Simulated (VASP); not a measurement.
# Driving VASP from ASE on GaCuSe2, part 3 of 4

Do ASE scripts that read GaCuSe2 from different structure formats give one answer, and do several routes find one equilibrium volume? All runs use PBEsol. Left out of this account: 1 further run (self-consistent run: a reference on another mesh). The start is a cell from a database of measured crystal structures.

VASP 6.6.1; PBEsol, no spin polarisation; plane waves and PAW (Ga_d, Cu, Se).

Still holding for the runs below: This run has no spin polarisation, although Cu can carry a moment.

So far. Step 2 (A single point (PBEsol, through ASE)): The pressure is -0.74 GPa and the largest force 0.413 eV/Å, so the cell is not at a minimum at these settings. Step 3 (Total energy, forces and stress (PBEsol, through ASE)): The energy lies +0.19 meV an atom from the first script, since this cell and mesh sample the zone at other points.

### Step 4. Relaxing cell and atoms (PBEsol, through ASE)

System of this step: GaCuSe2. Symmetry: I-42d, No. 122, tetragonal system. The conventional cell has a = 5.619 Å, b = 5.619 Å, c = 11.026 Å, α = 90.00°, β = 90.00°, γ = 90.00°. Nearest to Ga lie 4 Se at 2.42 Å. Cu has 4 Se at 2.42 Å nearest. Nearest to Se lie 2 Ga at 2.42 Å and 2 Cu at 2.42 Å. Farther neighbours and most contacts between anions are not listed.

Properties are meant for the cell that this level of theory prefers, so cell and atoms are relaxed first (ISIF = 3) until forces and stress are small; EDIFFG sets the threshold.

run.py reads:

```python
import numpy as np
from ase.calculators.vasp import Vasp
from ase.io import read

atoms = read('GaCuSe2.cif')

calc = Vasp(
    xc='pbesol',
    pp='PBE',
    prec='Accurate',
    encut=400,
    ediff=1e-06,
    nelm=100,
    ismear=-1,
    sigma=0.05,
    lreal=False,
    algo='Normal',
    nbands=44,
    lasph=True,
    lorbit=11,
    lwave=False,
    lcharg=False,
    kpar=8,
    ibrion=2,
    nsw=60,
    isif=3,
    ediffg=-0.01,
    pp_version='64',
    setups={'Ga': '_d', 'Cu': '', 'Se': ''},
    kpts=(8, 8, 8),
    gamma=True,
    txt='vasp.out',
)
atoms.calc = calc

print("energy (eV):", round(atoms.get_potential_energy(), 6))
print("Fermi level (eV):", round(calc.get_fermi_level(), 4))
print("forces (eV/A):")
print(np.round(atoms.get_forces(), 4))
print("stress (GPa, Voigt, tension positive):", np.round(atoms.get_stress() * 160.21766, 3))
print("cell (A, degrees):", np.round(atoms.cell.cellpar(), 4))
print("volume (A^3):", round(atoms.get_volume(), 4))
print("positions:")
print(np.round(atoms.get_scaled_positions(), 5))
```

GaCuSe2.cif reads:

```cif
data_GaCuSe2
_cell_length_a 6.79560972
_cell_length_b 6.79560972
_cell_length_c 6.79560972
_cell_angle_alpha 131.15826941
_cell_angle_beta 131.15826941
_cell_angle_gamma 71.56174254
_space_group_name_H-M_alt 'P1'
_space_group_name_Hall 'P 1'
_space_group_IT_number 1
loop_
_space_group_symop_operation_xyz
'x,y,z'
loop_
_atom_site_label
_atom_site_type_symbol
_atom_site_symmetry_multiplicity
_atom_site_Wyckoff_symbol
_atom_site_fract_x
_atom_site_fract_y
_atom_site_fract_z
_atom_site_occupancy
Ga1 Ga 1 a 0.5000000000 0.5000000000 0.0000000000 1
Ga2 Ga 1 a 0.2500000000 0.7500000000 0.5000000000 1
Cu1 Cu 1 a 0.0000000000 0.0000000000 0.0000000000 1
Cu2 Cu 1 a 0.7500000000 0.2500000000 0.5000000000 1
Se1 Se 1 a 0.3750000000 0.3756200000 0.5006200000 1
Se2 Se 1 a 0.6243800000 0.1250000000 0.9993800000 1
Se3 Se 1 a 0.8750000000 0.8743800000 0.4993800000 1
Se4 Se 1 a 0.1256200000 0.6250000000 0.0006200000 1
```

The projector-augmented-wave data sets are Ga_d, Cu and Se (PBE family, release 64).

Launch:

```console
> export ASE_VASP_COMMAND="mpirun -np 8 vasp_std"
> python run.py
```

The program printed:

```text
energy (eV): -34.407565
Fermi level (eV): 4.1785
forces (eV/A):
[[-0.     -0.     -0.    ]
 [-0.     -0.      0.    ]
 [-0.     -0.      0.    ]
 [-0.     -0.      0.    ]
 [-0.0032  0.0045  0.0055]
 [-0.0032  0.0045 -0.0055]
 [ 0.0032 -0.0045 -0.0055]
 [ 0.0032 -0.0045  0.0055]]
stress (GPa, Voigt, tension positive): [-0.054 -0.016  0.026 -0.    -0.    -0.057]
cell (A, degrees): [  6.7848   6.7848   6.7848 131.4822 131.4822  71.0481]
volume (A^3): 171.6392
positions:
[[0.5     0.5     0.     ]
 [0.25    0.75    0.5    ]
 [0.      0.      0.     ]
 [0.75    0.25    0.5    ]
 [0.375   0.36713 0.49213]
 [0.63287 0.125   0.00787]
 [0.875   0.88287 0.50787]
 [0.11713 0.625   0.99213]]
```

It took 6.3 min on 8 MPI ranks of Intel Xeon Platinum 8488C (Sapphire Rapids), shared host; peak memory 4.3 GiB.

ASE turned this into the INCAR:

```
ENCUT = 400.000000
SIGMA = 0.050000
EDIFF = 1.00e-06
EDIFFG = -1.00e-02
ALGO = Normal
GGA = PS
PREC = Accurate
IBRION = 2
ISIF = 3
ISMEAR = -1
KPAR = 8
LORBIT = 11
NBANDS = 44
NELM = 100
NSW = 60
LASPH = .TRUE.
LCHARG = .FALSE.
LWAVE = .FALSE.
LREAL = .FALSE.
```

The KPOINTS that ASE wrote:

```
KPOINTS created by Atomic Simulation Environment
0
Gamma
8 8 8
0 0 0
```

vasp.out:

```text
[banner, memory and clock lines left out]
running    8 mpi-ranks, on    1 nodes
 distrk:  each k-point on    1 cores,    8 groups
 distr:  one band on    1 cores,    1 groups

 POSCAR found type information on POSCAR GaCuSe
 POSCAR found :  3 types and       8 ions
 [... a notice as in an earlier step ...]

 [... a notice as in an earlier step ...]

 LDA part: xc-table for (Slater+PW92), standard interpolation
 POSCAR, INCAR and KPOINTS ok, starting setup
 FFT: planning ... GRIDC
 FFT: planning ... GRID_SOFT
 FFT: planning ... GRID
 WAVECAR not read
 entering main loop
       N       E                     dE             d eps       ncg     rms          rms(c)
DAV:   1     0.649463314211E+03    0.64946E+03   -0.26942E+04  5248   0.183E+03
DAV:   2     0.781119280792E+02   -0.57135E+03   -0.55410E+03  5328   0.495E+02
DAV:   3    -0.280106043577E+02   -0.10612E+03   -0.10262E+03  6452   0.191E+02
DAV:   4    -0.359626094042E+02   -0.79520E+01   -0.78520E+01  7260   0.516E+01
DAV:   5    -0.362147051571E+02   -0.25210E+00   -0.25131E+00  7236   0.101E+01    0.127E+01
DAV:   6    -0.365330539610E+02   -0.31835E+00   -0.39405E+01  7292   0.948E+01    0.968E+00
DAV:   7    -0.342817404621E+02    0.22513E+01   -0.89126E+00  6680   0.699E+01    0.376E+00
DAV:   8    -0.344842523547E+02   -0.20251E+00   -0.43422E+00  7968   0.251E+01    0.312E+00
DAV:   9    -0.343588260304E+02    0.12543E+00   -0.10585E+00  7476   0.168E+01    0.446E-01
DAV:  10    -0.343615531068E+02   -0.27271E-02   -0.58510E-02  7584   0.372E+00    0.260E-01
DAV:  11    -0.343616427194E+02   -0.89613E-04   -0.13256E-02  7644   0.183E+00    0.106E-01
DAV:  12    -0.343615962362E+02    0.46483E-04   -0.16801E-03  7772   0.647E-01    0.102E-02
DAV:  13    -0.343616138942E+02   -0.17658E-04   -0.11925E-04  7452   0.105E-01    0.171E-02
DAV:  14    -0.343616124849E+02    0.14093E-05   -0.64731E-05  6640   0.151E-01    0.805E-03
DAV:  15    -0.343616114397E+02    0.10452E-05   -0.10072E-05  5744   0.576E-02    0.156E-03
DAV:  16    -0.343616115594E+02   -0.11972E-06   -0.98569E-07  3488   0.737E-03
   1 F= -.34361612E+02 E0= -.34361409E+02  d E =-.343616E+02
 curvature:   0.00 expect dE= 0.000E+00 dE for cont linesearch  0.000E+00
 trial: gam= 0.00000 g(F)=  0.330E-01 g(S)=  0.119E-01 ort = 0.000E+00 (trialstep = 0.100E+01)
 search vector abs. value=  0.449E-01
 bond charge predicted
       N       E                     dE             d eps       ncg     rms          rms(c)
DAV:   1    -0.345862887968E+02   -0.22468E+00   -0.44466E+00  7760   0.266E+01    0.353E+00
DAV:   2    -0.345160645711E+02    0.70224E-01   -0.24494E+00  6696   0.282E+01    0.199E+00
DAV:   3    -0.344014133595E+02    0.11465E+00   -0.62735E-01  6520   0.179E+01    0.679E-01
DAV:   4    -0.343968558351E+02    0.45575E-02   -0.95458E-02  7908   0.221E+00    0.493E-01
DAV:   5    -0.343935685117E+02    0.32873E-02   -0.19568E-02  6912   0.245E+00    0.177E-01
DAV:   6    -0.343933102144E+02    0.25830E-03   -0.23322E-03  6536   0.426E-01    0.741E-02
DAV:   7    -0.343932254160E+02    0.84798E-04   -0.72191E-04  8364   0.474E-01    0.126E-02
DAV:   8    -0.343932286729E+02   -0.32569E-05   -0.10725E-04  6312   0.728E-02    0.152E-02
DAV:   9    -0.343932262368E+02    0.24362E-05   -0.17579E-05  7468   0.637E-02    0.999E-03
DAV:  10    -0.343932264769E+02   -0.24014E-06   -0.28604E-06  3932   0.341E-02
   2 F= -.34393226E+02 E0= -.34393058E+02  d E =-.316149E-01
[...]
3 F= -.34398506E+02 E0= -.34398351E+02  d E =-.368948E-01
[...]
4 F= -.34398750E+02 E0= -.34398597E+02  d E =-.371383E-01
[...]
5 F= -.34407098E+02 E0= -.34406846E+02  d E =-.834833E-02
[...]
6 F= -.34407136E+02 E0= -.34406892E+02  d E =-.838608E-02
[...]
7 F= -.34407139E+02 E0= -.34406893E+02  d E =-.838911E-02
[...]
8 F= -.34407552E+02 E0= -.34407307E+02  d E =-.413481E-03
 trial-energy change:   -0.000413  1 .order   -0.000400   -0.000481   -0.000319
 step:   2.1943(harm=  3.2833)  dis= 0.00046  next Energy=   -34.407722 (dE=-0.583E-03)
 bond charge predicted
       N       E                     dE             d eps       ncg     rms          rms(c)
DAV:   1    -0.344086790103E+02   -0.11264E-02   -0.35310E-02  5792   0.114E+00    0.226E-01
DAV:   2    -0.344081662577E+02    0.51275E-03   -0.20266E-03  7104   0.727E-01    0.136E-01
DAV:   3    -0.344079410291E+02    0.22523E-03   -0.11740E-03  6852   0.685E-01    0.866E-02
DAV:   4    -0.344078055768E+02    0.13545E-03   -0.43896E-04  6824   0.404E-01    0.881E-03
DAV:   5    -0.344078116074E+02   -0.60306E-05   -0.80599E-05  7140   0.841E-02    0.621E-03
DAV:   6    -0.344078114878E+02    0.11962E-06   -0.26798E-06  4200   0.200E-02
   9 F= -.34407811E+02 E0= -.34407565E+02  d E =-.672481E-03
 curvature:  -1.33 expect dE=-0.111E-03 dE for cont linesearch -0.755E-04
 trial: gam=-0.18992 g(F)=  0.118E-04 g(S)=  0.715E-04 ort = 0.163E-03 (trialstep = 0.132E+01)
 search vector abs. value=  0.382E-04
 reached required accuracy - stopping structural energy minimisation
```

From OUTCAR (step 4):

```text
  LATTYP: Found a body centered tetragonal cell.
 ALAT       =     5.6191000033
 C/A-ratio  =     1.9622359454

 Found     59 irreducible k-points:

   NELECT =      72.0000    total number of electrons

 E-fermi :   4.1785

 k-point     1 :       0.0000    0.0000    0.0000
  band No.  band energies     occupation
    ...
     33       2.3307      2.00000
     34       3.9622      1.97389
     35       3.9622      1.97389
     36       4.0626      1.82062
     37       4.2097      0.69810
     38       5.8205      0.00000
     39       6.1416      0.00000
     40       7.9566      0.00000
     41       7.9566      0.00000
     42       8.2943      0.00000
    ...

 k-point     2 :       0.1250    0.0000   -0.0000
  band No.  band energies     occupation
    ...
     32       2.3398      2.00000
     33       2.3715      2.00000
     34       3.3127      2.00000
     35       3.8054      1.99885
     36       3.9733      1.96753
     37       4.9503      0.00000
     38       6.0691      0.00000
     39       6.3102      0.00000
     40       7.6755      0.00000
     41       7.7891      0.00000
    ...

  Total        0.0575039      0.0166167     -0.0275768      0.0613189      0.0000000      0.0000000
  in kB        0.5367735      0.1551098     -0.2574170      0.5723853      0.0000000      0.0000000
  external PRESSURE =       0.1448221 kB  Pullay stress =       0.0000000 kB

  energy-cutoff  :      400.00
  volume of cell :      171.64
      direct lattice vectors                 reciprocal lattice vectors
     6.784735073  0.030413133  0.000000000     0.147613597 -0.049950344  0.126830400
     2.174745177  6.426821795  0.000000000    -0.000698540  0.155834280  0.126830400
    -4.479740125 -3.228617464  3.942272523    -0.000000000 -0.000000000  0.253660800

 POSITION                                       TOTAL-FORCE (eV/Angst)
 -----------------------------------------------------------------------------------
      4.47974      3.22862      0.00000        -0.000000     -0.000000     -0.000000
      1.08737      3.21341      1.97114        -0.000000     -0.000000      0.000000
      6.78474      0.03041      0.00000        -0.000000     -0.000000      0.000000
      3.39237      0.01521      1.97114        -0.000000     -0.000000      0.000000
      1.13807      0.78199      1.94012        -0.003234      0.004487      0.005531
      4.53044      0.79720      0.03102        -0.003234      0.004487     -0.005531
      5.58154      4.06093      2.00215         0.003234     -0.004487     -0.005531
     -2.29057      0.81711      3.91126         0.003234     -0.004487      0.005531
 -----------------------------------------------------------------------------------
    total drift:                                0.000003      0.000002      0.000010

  FREE ENERGIE OF THE ION-ELECTRON SYSTEM (eV)
  ---------------------------------------------------
  free  energy   TOTEN  =       -34.4078114878 eV

  energy  without entropy=      -34.4073191490  energy(sigma->0) =      -34.40756532

 reached required accuracy - stopping structural energy minimisation

 total charge
# of ion       s       p       d       tot
------------------------------------------
    1        0.878   0.727  10.021  11.626
    2        0.878   0.727  10.021  11.626
    3        0.387   0.373   9.264  10.024
    4        0.387   0.373   9.264  10.024
    5        1.446   2.379   0.053   3.878
    6        1.446   2.379   0.053   3.878
    7        1.446   2.379   0.053   3.878
    8        1.446   2.379   0.053   3.878
--------------------------------------------------
tot          8.315  11.716  38.781  58.813

[... 5 parts as in an earlier step ...]

[... 7 further parts left out ...]
```

The run keeps the 8 symmetry operations of its start, so it cannot find a distortion of lower symmetry.

The steps of the relaxation:

```csv
step,energy less that of the first step (eV),largest force (eV/Å),pressure (GPa),volume (Å³)
1,0.0000,0.4134,-0.74,174.07
2,-0.0316,0.2507,0.22,171.55
3,-0.0369,0.1669,0.66,170.34
4,-0.0371,0.1441,0.76,170.03
5,-0.0455,0.0168,-0.11,171.83
6,-0.0455,0.0035,0.02,171.67
7,-0.0455,0.0062,-0.03,171.71
8,-0.0459,0.0073,0.00,171.68
9,-0.0462,0.0078,0.01,171.64
```

```csv
"conventional cell, symmetrised",before,after,change
a (Å),5.619,5.575,-0.8 %
b (Å),5.619,5.575,-0.8 %
c (Å),11.026,11.044,+0.2 %
volume (Å³/atom),21.76,21.45,-1.4 %
```

The atoms that moved most (Å, as changes of fractional coordinates times the final cell):

```csv
atom,dx,dy,dz,length
Se7,-0.020,0.027,0.033,0.047
Se5,0.020,-0.027,-0.033,0.047
Se8,-0.020,0.027,-0.033,0.047
Se6,0.020,-0.027,0.033,0.047
```

The relaxed structure:

```xyz
8
Lattice="6.7847 0.0304 0.0000 2.1747 6.4268 0.0000 -4.4797 -3.2286 3.9423" Properties=species:S:1:pos:R:3 pbc="T T T"
Ga    4.4797    3.2286    0.0000
Ga    1.0874    3.2134    1.9711
Cu    0.0000    0.0000    0.0000
Cu    3.3924    0.0152    1.9711
Se    1.1381    0.7820    1.9401
Se    0.0507   -2.4314    3.9733
Se    5.5815    4.0609    2.0022
Se    2.1892    4.0457   -0.0310
```

This step gave:

| Item | Value |
| --- | --- |
| electrons | 72 |
| bands | 44 |
| irreducible k-points | 59 |
| free energy (TOTEN) | -34.41 eV |
| energy at zero smearing | -34.41 eV |
| Fermi energy | 4.178 eV |
| pressure | 0.01448 GPa |
| SCF cycles over all ionic steps | 73 |
| gap on the k-mesh | 0.1471 eV |
| least direct gap on the k-mesh | 0.1471 eV |

It ends with a largest force of 0.008 eV/Å and a pressure of 0.01 GPa.

### Step 5. Equation of state by an ASE loop (PBEsol)

An ASE loop scales the volume and fits the energies, which gives the bulk modulus from energies alone.

run.py reads:

```python
import numpy as np
from ase.calculators.vasp import Vasp
from ase.io import read
from ase.eos import EquationOfState
from ase.units import GPa

atoms = read('GaCuSe2.cif')

calc = Vasp(
    xc='pbesol',
    pp='PBE',
    prec='Accurate',
    encut=400,
    ediff=1e-06,
    nelm=100,
    ismear=-1,
    sigma=0.05,
    lreal=False,
    algo='Normal',
    nbands=44,
    lasph=True,
    lorbit=11,
    lwave=False,
    lcharg=False,
    kpar=8,
    isif=2,
    pp_version='64',
    setups={'Ga': '_d', 'Cu': '', 'Se': ''},
    kpts=(8, 8, 8),
    gamma=True,
    txt='vasp.out',
)
atoms.calc = calc

cell, volumes, energies = atoms.get_cell(), [], []
for x in [0.94, 0.96, 0.98, 1.0, 1.02, 1.04, 1.06]:
    atoms.set_cell(cell * x ** (1 / 3), scale_atoms=True)
    volumes.append(atoms.get_volume())
    energies.append(atoms.get_potential_energy())
    print(f"{x:.2f}  V = {volumes[-1]:.4f} A^3  E = {energies[-1]:.6f} eV")
v0, e0, b0 = EquationOfState(volumes, energies, eos="birchmurnaghan").fit()
print(f"V0 = {v0:.4f} A^3  E0 = {e0:.6f} eV  B0 = {b0 / GPa:.2f} GPa")
```

GaCuSe2.cif is that of step 4.

The program printed:

```text
0.94  V = 163.6249 A^3  E = -34.243548 eV
0.96  V = 167.1063 A^3  E = -34.318836 eV
0.98  V = 170.5877 A^3  E = -34.356613 eV
1.00  V = 174.0690 A^3  E = -34.361409 eV
1.02  V = 177.5504 A^3  E = -34.336635 eV
1.04  V = 181.0318 A^3  E = -34.285651 eV
1.06  V = 184.5132 A^3  E = -34.211520 eV
V0 = 172.8396 A^3  E0 = -34.363264 eV  B0 = 70.12 GPa
```

Elapsed: 9.8 min, on 8 MPI ranks; peak memory 4.1 GiB.

ASE turned this into the INCAR:

```
ENCUT = 400.000000
SIGMA = 0.050000
EDIFF = 1.00e-06
ALGO = Normal
GGA = PS
PREC = Accurate
ISIF = 2
ISMEAR = -1
KPAR = 8
LORBIT = 11
NBANDS = 44
NELM = 100
LASPH = .TRUE.
LCHARG = .FALSE.
LWAVE = .FALSE.
LREAL = .FALSE.
```

The KPOINTS that ASE wrote:

```
KPOINTS created by Atomic Simulation Environment
0
Gamma
8 8 8
0 0 0
```

VASP's own log, vasp.out (the last of its runs):

```text
[banner, memory and clock lines left out]
running    8 mpi-ranks, on    1 nodes
 distrk:  each k-point on    1 cores,    8 groups
 distr:  one band on    1 cores,    1 groups

 POSCAR found type information on POSCAR GaCuSe
 POSCAR found :  3 types and       8 ions
 [... a notice as in an earlier step ...]

 [... a notice as in an earlier step ...]

 LDA part: xc-table for (Slater+PW92), standard interpolation
 POSCAR, INCAR and KPOINTS ok, starting setup
 FFT: planning ... GRIDC
 FFT: planning ... GRID_SOFT
 FFT: planning ... GRID
 WAVECAR not read
 WARNING: random wavefunctions but no delay for mixing, default for NELMDL
 entering main loop
       N       E                     dE             d eps       ncg     rms          rms(c)
DAV:   1     0.637076396626E+03    0.63708E+03   -0.26853E+04  5292   0.179E+03
DAV:   2     0.748185886648E+02   -0.56226E+03   -0.54527E+03  5340   0.483E+02
DAV:   3    -0.279381250695E+02   -0.10276E+03   -0.99906E+02  6456   0.189E+02
DAV:   4    -0.356838637134E+02   -0.77457E+01   -0.76317E+01  7116   0.510E+01
DAV:   5    -0.359726838023E+02   -0.28882E+00   -0.28786E+00  7324   0.104E+01    0.123E+01
DAV:   6    -0.364760249319E+02   -0.50334E+00   -0.39301E+01  7404   0.925E+01    0.972E+00
DAV:   7    -0.341440689735E+02    0.23320E+01   -0.87318E+00  6680   0.677E+01    0.372E+00
DAV:   8    -0.343249985452E+02   -0.18093E+00   -0.44967E+00  8000   0.259E+01    0.304E+00
DAV:   9    -0.342100968627E+02    0.11490E+00   -0.10536E+00  7580   0.160E+01    0.474E-01
DAV:  10    -0.342121392571E+02   -0.20424E-02   -0.59350E-02  7436   0.387E+00    0.287E-01
DAV:  11    -0.342119254793E+02    0.21378E-03   -0.14146E-02  7428   0.196E+00    0.101E-01
DAV:  12    -0.342119609661E+02   -0.35487E-04   -0.20123E-03  7800   0.600E-01    0.141E-02
DAV:  13    -0.342119840728E+02   -0.23107E-04   -0.16159E-04  7328   0.113E-01    0.223E-02
DAV:  14    -0.342119782138E+02    0.58590E-05   -0.94678E-05  7084   0.178E-01    0.799E-03
DAV:  15    -0.342119775444E+02    0.66938E-06   -0.12437E-05  6196   0.520E-02    0.278E-03
DAV:  16    -0.342119775766E+02   -0.32204E-07   -0.10314E-06  3604   0.135E-02
   1 F= -.34211978E+02 E0= -.34211520E+02  d E =-.916065E-03
```

From OUTCAR (step 5):

```text
   ENCUT  =  400.0 eV  29.40 Ry    5.42 a.u.  11.30 11.30 11.30*2*pi/ulx,y,z

   NELECT =      72.0000    total number of electrons

 E-fermi :   3.4030

 k-point     1 :       0.0000    0.0000    0.0000
  band No.  band energies     occupation
    ...
     33       1.9232      2.00000
     34       3.2035      1.96363
     35       3.2035      1.96363
     36       3.2663      1.87779
     37       3.3281      1.63400
     38       5.2410      0.00000
     39       5.4871      0.00000
     40       7.2387      0.00000
     41       7.2387      0.00000
     42       7.6278      0.00000
    ...

  Total       -4.6754361     -4.7770570     -4.8868955      0.1524020      0.0000000      0.0000000
  in kB      -40.5980646    -41.4804663    -42.4342233      1.3233478      0.0000000      0.0000000
  external PRESSURE =     -41.5042514 kB  Pullay stress =       0.0000000 kB

 POSITION                                       TOTAL-FORCE (eV/Angst)
 -----------------------------------------------------------------------------------
      4.56019      3.28660      0.00000        -0.000000      0.000000     -0.000000
      1.09574      3.28660      2.02562        -0.000000      0.000000     -0.000000
      0.00000      0.00000      0.00000        -0.000000      0.000000     -0.000000
      3.46445     -0.00000      2.02562        -0.000000      0.000000     -0.000000
      1.13858      0.82369      2.02813         0.125885     -0.174666     -0.215303
      0.04284     -2.46291      4.04872         0.125885     -0.174666      0.215303
      5.70170      4.10621      2.02310        -0.125885      0.174666      0.215303
      2.23726      4.10621      0.00251        -0.125885      0.174666     -0.215303
 -----------------------------------------------------------------------------------
    total drift:                                0.000001      0.000001      0.000005

  FREE ENERGIE OF THE ION-ELECTRON SYSTEM (eV)
  ---------------------------------------------------
  free  energy   TOTEN  =       -34.2119775766 eV

  energy  without entropy=      -34.2110615118  energy(sigma->0) =      -34.21151954

[... 4 parts as in an earlier step ...]

[... 12 further parts left out ...]
```

Numbers from this step:

```
bulk modulus                  : 70.12 GPa
equilibrium volume of the fit : 21.60 Å³/atom
```

The fitted volume lies +0.70 % from the relaxed one.

(Part 3 of 4 ends here.)

[Lines on the potential files, build, host, timing and source positions are cut from VASP's logs without a mark.]

[Logs are printed without paths, hosts, clocks, repeated set-up lines and the standing remarks that a program may print on its own settings, such as how far it seeks lower states.]

[Hosts, paths, dates, database ids (printed as entryN), source tags and the programs' standing remarks are cut or masked in the printed files.]

[A measured line is paired with the nearest computed mode of its activity, which favours agreement.]

[In band tables of VASP the shares of atoms and orbitals are scaled to a sum of 1 inside the atoms' spheres.]
